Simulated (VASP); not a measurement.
# Cr3As (I4/mmm) in VASP: single point with PBEsol

Aim: the single point of Cr3As with PBEsol.

All numbers are computed with VASP 6.6.1; they aren't measurements. Logs are shortened: lines on timing, memory, paths and dates and some standing lists are left out, and cuts for length are marked.

**1. The cell of the first run**

The structure is tetragonal, space group I4/mmm (No. 139). The conventional cell has a = 3.494 Å, b = 3.494 Å, c = 8.235 Å, α = 90.00°, β = 90.00°, γ = 90.00°. As (site symmetry 4/mmm) has 12 Cr at 2.47 to 2.70 Å within 3.3 Å. Cr (site symmetry 4/mmm) has 4 As at 2.47 Å and 8 Cr at 2.70 Å within 3.3 Å. Within 3.3 Å of Cr (site symmetry -4m2) lie 8 Cr at 2.47 to 2.70 Å and 4 As at 2.70 Å.

**2. Single point, PBEsol, collinear spin, ferromagnetic start (12.57 Å³/atom)**

File INCAR:

```
SYSTEM = Cr3As
PREC     = Accurate       ! precision mode
ENCUT    = 520            ! plane-wave cutoff, eV
EDIFF    = 1E-6           ! SCF threshold, eV
ISMEAR   = -1             ! smearing method
SIGMA    = 0.05           ! smearing width, eV
LREAL    = .FALSE.        ! projectors in reciprocal space
LASPH    = .TRUE.         ! aspherical terms in the spheres
NELM     = 150            ! most SCF steps
ALGO     = Normal         ! electronic algorithm
ISIF     = 2              ! what is computed and relaxed
LWAVE    = .FALSE.        ! write WAVECAR
LCHARG   = .FALSE.        ! write CHGCAR
ISPIN    = 2              ! spin polarisation
MAGMOM   = 0 3 3 3        ! initial moments
LORBIT   = 11             ! projections on sites
LMAXMIX  = 4              ! l up to which the mixer works
GGA      = PS             ! functional
NBANDS   = 32             ! bands
```

File KPOINTS:

```
regular mesh
0
G
  11 11 11
  0 0 0
```

File POSCAR:

```
Cr3As
1.0
   -1.7472161761      1.7472161761      4.1177411869
    1.7472161761     -1.7472161761      4.1177411869
    1.7472161761      1.7472161761     -4.1177411869
As Cr
1 3
Direct
    0.0000000000      0.0000000000      0.0000000000
    0.5000000000      0.5000000000      0.0000000000
    0.2500000000      0.7500000000      0.5000000000
    0.7500000000      0.2500000000      0.5000000000
```

Potentials or basis: VASP PAW PBE potentials, release 64 (As, Cr_pv).

The run is started by

```sh
$ cat potpaw_PBE.64/As/POTCAR potpaw_PBE.64/Cr_pv/POTCAR > POTCAR
$ mpirun -np 1 vasp_std > vasp.out
```

OUTCAR:

```text
SYSTEM = Cr3As
   PREC = Accurate
   ENCUT = 520
   EDIFF = 1E-6
   ISMEAR = -1
   LREAL = .FALSE.
   LASPH = .TRUE.
   NELM = 150
   ISIF = 2
   ISPIN = 2
   LORBIT = 11
   GGA = PS

 ion  position               nearest neighbor table
   1  0.000  0.000  0.000-   2 2.47   2 2.47   2 2.47   2 2.47   4 2.70   3 2.70   4 2.70   3 2.70
                             4 2.70   4 2.70   3 2.70   3 2.70
   2  0.500  0.500  0.000-   1 2.47   1 2.47   1 2.47   1 2.47   4 2.70   3 2.70   4 2.70   4 2.70
                             3 2.70   3 2.70   4 2.70   3 2.70
   3  0.250  0.750  0.500-   4 2.47   4 2.47   4 2.47   4 2.47   2 2.70   1 2.70   2 2.70   2 2.70
                             1 2.70   1 2.70   2 2.70   1 2.70
   4  0.750  0.250  0.500-   3 2.47   3 2.47   3 2.47   3 2.47   2 2.70   1 2.70   2 2.70   1 2.70
                             2 2.70   2 2.70   1 2.70   1 2.70

  LATTYP: Found a body centered tetragonal cell.
 ALAT       =     3.4944323522
 C/A-ratio  =     2.3567439698

  Lattice vectors:

 A1 = (  -1.7472161761,   1.7472161761,   4.1177411869)
 A2 = (   1.7472161761,  -1.7472161761,   4.1177411869)
 A3 = (   1.7472161761,   1.7472161761,  -4.1177411869)

Analysis of symmetry for initial positions (statically):
=====================================================================
 Subroutine PRICEL returns:
 Original cell was already a primitive cell.

 Routine SETGRP: Setting up the symmetry group for a
 body centered tetragonal supercell.

 Subroutine GETGRP returns: Found 16 space group operations
 (whereof 16 operations were pure point group operations)
 out of a pool of 16 trial point group operations.

The static configuration has the point symmetry D_4h.

Analysis of symmetry for dynamics (positions and initial velocities):
=====================================================================
 Subroutine PRICEL returns:
 Original cell was already a primitive cell.

 Routine SETGRP: Setting up the symmetry group for a
 body centered tetragonal supercell.

 Subroutine GETGRP returns: Found 16 space group operations
 (whereof 16 operations were pure point group operations)
 out of a pool of 16 trial point group operations.

The dynamic configuration has the point symmetry D_4h.

Analysis of structural, dynamic, and magnetic symmetry:
=====================================================================
 Subroutine PRICEL returns:
 Original cell was already a primitive cell.

 Routine SETGRP: Setting up the symmetry group for a
 body centered tetragonal supercell.

 Subroutine GETGRP returns: Found 16 space group operations
 (whereof 16 operations were pure point group operations)
 out of a pool of 16 trial point group operations.

The overall configuration has the point symmetry D_4h.

 Subroutine INISYM returns: Found 16 space group operations
 (whereof 16 operations are pure point group operations),
 and found     1 'primitive' translations

----------------------------------------------------------------------------------------

                                     Primitive cell

  volume of cell :      50.2820

  direct lattice vectors                    reciprocal lattice vectors
    -1.747216176  1.747216176  4.117741187     0.000000000  0.286169512  0.121425796
     1.747216176 -1.747216176  4.117741187     0.286169512  0.000000000  0.121425796
     1.747216176  1.747216176 -4.117741187     0.286169512  0.286169512  0.000000000

  length of vectors
     4.802220446  4.802220446  4.802220446     0.310865266  0.310865266  0.404704805

  position of ions in fractional coordinates (direct lattice)
     0.000000000  0.000000000  0.000000000
     0.500000000  0.500000000  0.000000000
     0.250000000  0.750000000  0.500000000
     0.750000000  0.250000000  0.500000000

  ion indices of the primitive-cell ions
   primitive index   ion index
                 1           1
                 2           2
                 3           3
                 4           4

----------------------------------------------------------------------------------------

 KPOINTS: regular mesh

Automatic generation of k-mesh.
 Grid dimensions read from file:
 generate k-points for:   11   11   11

 Generating k-lattice:

  Cartesian coordinates                     Fractional coordinates (reciprocal lattice)
     0.000000000  0.026015410  0.011038709     0.090909091 -0.000000000  0.000000000
     0.026015410  0.000000000  0.011038709    -0.000000000  0.090909091  0.000000000
     0.026015410  0.026015410  0.000000000     0.000000000  0.000000000  0.090909091

  Length of vectors
     0.028260479  0.028260479  0.036791346

  Shift w.r.t. Gamma in fractional coordinates (k-lattice)
     0.000000000  0.000000000  0.000000000

 Subroutine IBZKPT returns following result:
 ===========================================

 Found    126 irreducible k-points:

 Following reciprocal coordinates:
            Coordinates               Weight
  0.000000  0.000000  0.000000      1.000000
  0.090909  0.000000 -0.000000      8.000000
  0.181818  0.000000  0.000000      8.000000
  0.272727  0.000000 -0.000000      8.000000
  0.363636 -0.000000  0.000000      8.000000
  0.454545  0.000000 -0.000000      8.000000
[... 16 lines left out ...]
 -0.272727  0.181818  0.000000     16.000000
 -0.181818  0.181818  0.000000      4.000000
 [... further k-points ...]
   k-points           NKPTS =    126   k-points in BZ     NKDIM =    126   number of bands    NBANDS=     32
   number of dos      NEDOS =    301   number of ions     NIONS =      4
   total plane-waves  NPLWV =  46656
   dimension x,y,z NGX =    36 NGY =   36 NGZ =   36
   dimension x,y,z NGXF=    72 NGYF=   72 NGZF=   72
   ions per type =               1   3
   NGX,Y,Z   is equivalent  to a cutoff of  12.46, 12.46, 12.46 a.u.
   NGXF,Y,Z  is equivalent  to a cutoff of  24.93, 24.93, 24.93 a.u.
 SYSTEM =  Cr3As
   PREC   = accura    normal or accurate (medium, high low for compatibility)
   ISTART =      0    job   : 0-new  1-cont  2-samecut
   ICHARG =      2    charge: 1-file 2-atom 10-const
   ISPIN  =      2    spin polarized calculation?
   LNONCOLLINEAR =      F non collinear calculations
   LSORBIT =      F    spin-orbit coupling
   LASPH  =      T    aspherical Exc in radial PAW
   ENCUT  =  520.0 eV  38.22 Ry    6.18 a.u.   8.93  8.93  8.93*2*pi/ulx,y,z
   NELM   =    150;   NELMIN=  2; NELMDL= -5     # of ELM steps
   EDIFF  = 0.1E-05   stopping-criterion for ELM
   LREAL  =      F    real-space projection
   EDIFFG = 0.1E-04   stopping-criterion for IOM
   NSW    =      0    number of steps for IOM
   IBRION =     -1    ionic relax: 0-MD 1-quasi-New 2-CG
   NFREE  =      0    steps in history (QN), initial steepest desc. (CG)
   ISIF   =      2    stress and relaxation
   ISYM   =      2    0-nonsym 1-usesym 2-fastsym
   POTIM  = 0.5000    time-step for ionic-motion
   TEBEG  =    0.0;   TEEND  =   0.0 temperature during run
   PSTRESS=    0.0 pullay stress
   NELECT =      41.0000    total number of electrons
   NUPDOWN=      -1.0000    fix difference up-down
   EMIN   =  10.00;   EMAX   =-10.00  energy-range for DOS
   EFERMI =   0.00;   METHOD = LEGACY
   ISMEAR =    -1;   SIGMA  =   0.05  broadening in eV -4-tet -1-fermi 0-gaus
   EFERMI_NEDOS =   21; number of points for ismear=-14 and -15
   IALGO  =     38    algorithm
   IMIX   =      4    mixing-type and parameters
     AMIX     =   0.40;   BMIX     =  1.00
     AMIX_MAG =   1.60;   BMIX_MAG =  1.00
  volume/ion in A,a.u.               =      12.57        84.83
  Fermi-wavevector in a.u.,A,eV,Ry     =   1.529438  2.890220 31.826504  2.339182
  Thomas-Fermi vector in A             =   2.637059
   LORBIT       =     11    0 simple, 1 ext, 2 COOP (PROOUT), +10 PAW based schemes
   GGA     = PS    functional components
   LHFCALC =     F    Hartree Fock is set to
   AEXX    =    0.0000 exact exchange contribution
   IVDW    =     0    specifies the selected vdW correction
   LEPSILON=     F    determine dielectric tensor
   LRPA    =     F    only Hartree local field effects (RPA)
 spin polarized calculation
  energy-cutoff  :      520.00
  volume of cell :       50.28
 maximum number of plane-waves:      1396
   NGX = 17   NGY = 17   NGZ = 17

 number of electron      41.0000006 magnetization       0.8616710

 Free energy of the ion-electron system (eV)
  ---------------------------------------------------
  ext. energy  EPLUGINS =         0.00000000
  ---------------------------------------------------
  free energy    TOTEN  =       -35.44507176 eV

  energy without entropy =      -35.41423845  energy(sigma->0) =      -35.42965511

 E-fermi :  10.3843     XC(G=0): -13.1546

 val. band max:       10.3798365123   @ k =  -0.0909  -0.1818   0.0909
 cond. band min:      10.3884204637   @ k =  -0.1818   0.4545   0.0909
 fundamental gap:      0.0085839514
 Fermi energy:        10.3843206154

 spin component 1

 k-point     1 :       0.0000    0.0000    0.0000
  band No.  band energies     occupation
      1     -32.9770      1.00000
      2     -32.9770      1.00000
      3     -32.9267      1.00000
      4     -32.6939      1.00000
      5     -32.6939      1.00000
      6     -32.4141      1.00000
[... 24 lines left out ...]
     31      17.2427      0.00000
     32      17.6321      0.00000

 k-point     2 :       0.0909    0.0000   -0.0000
  band No.  band energies     occupation
      1     -32.9805      1.00000
      2     -32.9772      1.00000
      3     -32.9236      1.00000
      4     -32.6825      1.00000
      5     -32.6818      1.00000
      6     -32.4163      1.00000
[... 24 lines left out ...]
     31      17.0777      0.00000
     32      17.2508      0.00000
[... 733 lines left out ...]
     31      17.2330      0.00000
     32      17.5756      0.00000

 k-point    24 :      -0.1818    0.1818    0.0000
  band No.  band energies     occupation
      1     -32.9933      1.00000
      2     -32.9817      1.00000
      3     -32.9218      1.00000
      4     -32.6973      1.00000
      5     -32.5207      1.00000
      6     -32.4185      1.00000
[... 24 lines left out ...]
     31      17.2339      0.00000
     32      17.3518      0.00000

 [... further k-points ...]

 spin component 2

 k-point     1 :       0.0000    0.0000    0.0000
  band No.  band energies     occupation
      1     -32.8643      1.00000
      2     -32.8643      1.00000
      3     -32.7650      1.00000
      4     -32.5772      1.00000
      5     -32.3228      1.00000
      6     -32.3228      1.00000
[... 24 lines left out ...]
     31      17.6549      0.00000
     32      17.7829      0.00000

 k-point     2 :       0.0909    0.0000   -0.0000
  band No.  band energies     occupation
      1     -32.8560      1.00000
      2     -32.8537      1.00000
      3     -32.7594      1.00000
      4     -32.5812      1.00000
      5     -32.3351      1.00000
      6     -32.3341      1.00000
[... 24 lines left out ...]
     31      17.3244      0.00000
     32      17.6537      0.00000
[... 733 lines left out ...]
     31      17.6138      0.00000
     32      17.7185      0.00000

 k-point    24 :      -0.1818    0.1818    0.0000
  band No.  band energies     occupation
      1     -32.8961      1.00000
      2     -32.7303      1.00000
      3     -32.6919      1.00000
      4     -32.6063      1.00000
      5     -32.5101      1.00000
      6     -32.3053      1.00000
[... 24 lines left out ...]
     31      17.4535      0.00000
     32      17.6669      0.00000

 [... further k-points ...]

------------------------ aborting loop because EDIFF is reached ----------------------------------------

  FORCE on cell =-STRESS in cart. coord.  units (eV):
  Direction    XX          YY          ZZ          XY          YZ          ZX
  --------------------------------------------------------------------------------------
  -------------------------------------------------------------------------------------
  Total       -3.7195071     -3.7195071     -3.8175536      0.0000000      0.0000000      0.0000000
  in kB     -118.5178191   -118.5178191   -121.6419571      0.0000000      0.0000000      0.0000000
  external PRESSURE =    -119.5591984 kB  Pullay stress =       0.0000000 kB

 VOLUME and BASIS-vectors are now :
 -----------------------------------------------------------------------------
  energy-cutoff  :      520.00
  volume of cell :       50.28
      direct lattice vectors                 reciprocal lattice vectors
    -1.747216176  1.747216176  4.117741187     0.000000000  0.286169512  0.121425796
     1.747216176 -1.747216176  4.117741187     0.286169512  0.000000000  0.121425796
     1.747216176  1.747216176 -4.117741187     0.286169512  0.286169512  0.000000000

 POSITION                                       TOTAL-FORCE (eV/Angst)
 -----------------------------------------------------------------------------------
      0.00000      0.00000      0.00000         0.000000      0.000000      0.000000
      0.00000      0.00000      4.11774         0.000000      0.000000      0.000000
      1.74722      0.00000      2.05887        -0.000000      0.000000     -0.000000
      0.00000      1.74722      2.05887        -0.000000     -0.000000     -0.000000
 -----------------------------------------------------------------------------------
    total drift:                               -0.000000      0.000000      0.000000

  FREE ENERGIE OF THE ION-ELECTRON SYSTEM (eV)
  ---------------------------------------------------
  free  energy   TOTEN  =       -35.4450717631 eV

  energy  without entropy=      -35.4142384543  energy(sigma->0) =      -35.42965511

 total charge

# of ion       s       p       d       tot
------------------------------------------
    1        1.168   1.571   0.125   2.865
    2        0.327   6.334   4.322  10.983
    3        0.350   6.311   4.275  10.936
    4        0.350   6.311   4.275  10.936
--------------------------------------------------
tot          2.195  20.527  12.998  35.721

 magnetization (x)

# of ion       s       p       d       tot
------------------------------------------
    1       -0.009  -0.016   0.004  -0.020
    2        0.015   0.017   1.186   1.218
    3       -0.006  -0.004  -0.174  -0.184
    4       -0.006  -0.004  -0.174  -0.184
--------------------------------------------------
tot         -0.005  -0.007   0.842   0.829
```

It took 5.4 min on 1 thread of Intel Xeon Platinum 8488C (Sapphire Rapids), shared host; peak memory 0.45 GiB.

What came out:

```
Free energy                                           : -35.4451 eV
Pressure                                              : -12.0 GPa
Net moment                                            : 0.86 μB per cell
Site moments                                          : As -0.02; Cr +1.22, -0.18 (each value once) μB
Valence electrons inside the program's atomic spheres : As 2.87; Cr 10.98, 10.94 (each value once)
```

Caveat: the cell stands under tension; the PAW data sets were made with another functional, which shifts forces and pressure a little.
